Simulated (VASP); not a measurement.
# CuI, GW0, energies updated in G on PBE: which settings are enough?

CuI, F-43m (no. 216), 2 atoms in the cell. PBE, GW; PAW potentials I_GW, Cu_GW (PBE set). VASP 6.6.1.

Wanted: quasiparticle gap at the zone centre within 0.1 eV; correction of the gap between the band edges on the mesh within 0.1 eV.

GW scheme: evGW0; Orbital cutoff (eV): 500; Frequency points: 96.

Correction of the gap between the band edges on the mesh: the quasiparticle gap less the starting one, each between the band edges on the mesh, wherever they lie.

POSCAR:
```
CuI
1.0
    0.0000000000      3.0315000000      3.0315000000
    3.0315000000      0.0000000000      3.0315000000
    3.0315000000      3.0315000000      0.0000000000
I Cu
1 1
Direct
    0.0000000000      0.0000000000      0.0000000000
    0.7500000000      0.7500000000      0.7500000000
```

The series start from Iterations: 4; Levels updated: filled + 8; Response cutoff (eV): 130; Band count (at most all that the basis holds): filled + 0.8 x plane waves under ENCUTGW; k mesh: 2 2 2. Each series keeps the choices made before it, and each single choice may use up half of a tolerance. Times cover all steps of a run.

## Iterations

| Iterations | Quasiparticle gap at the zone centre (eV) | Correction of the gap between the band edges on the mesh (eV) | Time (s) |
|---|---|---|---|
| 1 | 1.86 | 0.70 | 14 |
| 2 | 2.02 | 0.86 | 18 |
| 3 | 2.07 | 0.90 | 20 |
| 4 | 2.08 | 0.91 | 25 |
| 6 (reference) | 2.09 | 0.92 | 30 |

Chosen: 3, the loosest value from which every tighter one stays within half of the tolerance.

## Levels updated

| Levels updated | Quasiparticle gap at the zone centre (eV) | Correction of the gap between the band edges on the mesh (eV) | Time (s) |
|---|---|---|---|
| filled + 2 | 2.07 | 0.90 | 18 |
| filled + 4 | 2.07 | 0.90 | 19 |
| filled + 8 | 2.07 | 0.90 | 20 |
| filled + 16 | 2.07 | 0.90 | 22 |
| filled + 32 (reference) | 2.08 | 0.91 | 25 |

Chosen: filled + 2.

## Response cutoff (eV)

| Response cutoff (eV) | Quasiparticle gap at the zone centre (eV) | Correction of the gap between the band edges on the mesh (eV) | Time (s) |
|---|---|---|---|
| 50 | 2.70 | 1.54 | 11 |
| 100 | 2.16 | 1.00 | 14 |
| 130 | 2.07 | 0.90 | 18 |
| 150 | 2.05 | 0.88 | 21 |
| 200 (reference) | 2.00 | 0.83 | 35 |

Chosen: 200; the next looser run is off by more than half of the tolerance, so convergence isn't shown beyond this value.

## Band count (at most all that the basis holds)

| Band count (at most all that the basis holds) | Quasiparticle gap at the zone centre (eV) | Correction of the gap between the band edges on the mesh (eV) | Time (s) |
|---|---|---|---|
| filled + 0.15 x plane waves under ENCUTGW | 1.99 | 0.82 | 23 |
| filled + 0.4 x plane waves under ENCUTGW | 2.01 | 0.84 | 28 |
| filled + 0.8 x plane waves under ENCUTGW | 2.00 | 0.83 | 35 |
| filled + 1.5 x plane waves under ENCUTGW | 2.03 | 0.86 | 45 |
| filled + 2.0 x plane waves under ENCUTGW (reference) | 2.03 | 0.87 | 53 |

Chosen: filled + 0.15 x plane waves under ENCUTGW.

## k mesh

| k mesh | Quasiparticle gap at the zone centre (eV) | Correction of the gap between the band edges on the mesh (eV) | Time (s) |
|---|---|---|---|
| 2 2 2 | 1.99 | 0.82 | 23 |
| 4 4 4 (reference) | 2.34 | 1.23 | 94 |

Chosen: 4 4 4; the next looser run is off by more than half of the tolerance, so convergence isn't shown beyond this value.

A joint check of all choices isn't shown.

## The input

INCAR.step1:
```
SYSTEM = CuI
ALGO = Normal ; EDIFF = 1E-8
ENCUT = 500 ; GGA = PE
ISMEAR = 0 ; LASPH = .TRUE.
LCHARG = .FALSE. ; LREAL = .FALSE.
LWAVE = .TRUE. ; NELM = 150
PREC = Accurate ; SIGMA = 0.05
```

INCAR.step2, as INCAR.step1 but for:
```
- ALGO = Normal
- NELM = 150
+ ALGO = Exact
+ ISTART = 1
+ LOPTICS = .TRUE.
+ NBANDS = 60
+ NELM = 1
```

INCAR.step3:
```
SYSTEM = CuI
ALGO = EVGW0 ; ENCUT = 500
ENCUTGW = 200 ; GGA = PE
ISMEAR = 0 ; ISTART = 1
LASPH = .TRUE. ; LCHARG = .FALSE.
LREAL = .FALSE. ; LWAVE = .FALSE.
NBANDS = 60 ; NBANDSGW = 11
NELMGW = 3 ; NOMEGA = 96
OMEGAMAX = 20 ; PREC = Accurate
PRECFOCK = Fast ; SIGMA = 0.05
```

KPOINTS:
```
Automatic mesh
0
Gamma
  4 4 4
  0 0 0
```

Commands (each step's output is kept before the next begins):
```
cat potpaw_PBE.64/I_GW/POTCAR potpaw_PBE.64/Cu_GW/POTCAR > POTCAR
cp INCAR.step1 INCAR
mpirun -np 4 vasp_std > vasp.out
cp INCAR.step2 INCAR
mpirun -np 4 vasp_std > vasp.out
cp INCAR.step3 INCAR
mpirun -np 4 vasp_std > vasp.out
```

Limits: spin-orbit coupling is left out, which can change the gap by several tenths of an eV or more with I; the sum over empty states is short: their number is 0.15 times that of the plane waves under the response cutoff; the gap still moves by 0.04 eV in the last iteration.

The chosen input took VASP 6.6.1 94 s on 4 cores (AMD EPYC 9R45 (Zen 5)), a shared host.

## An input that fails: NCORE = 2 in the GW step

VASP's message: VASP internal routines have requested a change of the k-point set. Unfortunately, this is only possible if NPAR=number of nodes. Please remove the tag NPAR from the INCAR file and restart the ….

Changes against the starting input:
```
(step 3)
+ NCORE = 2
```
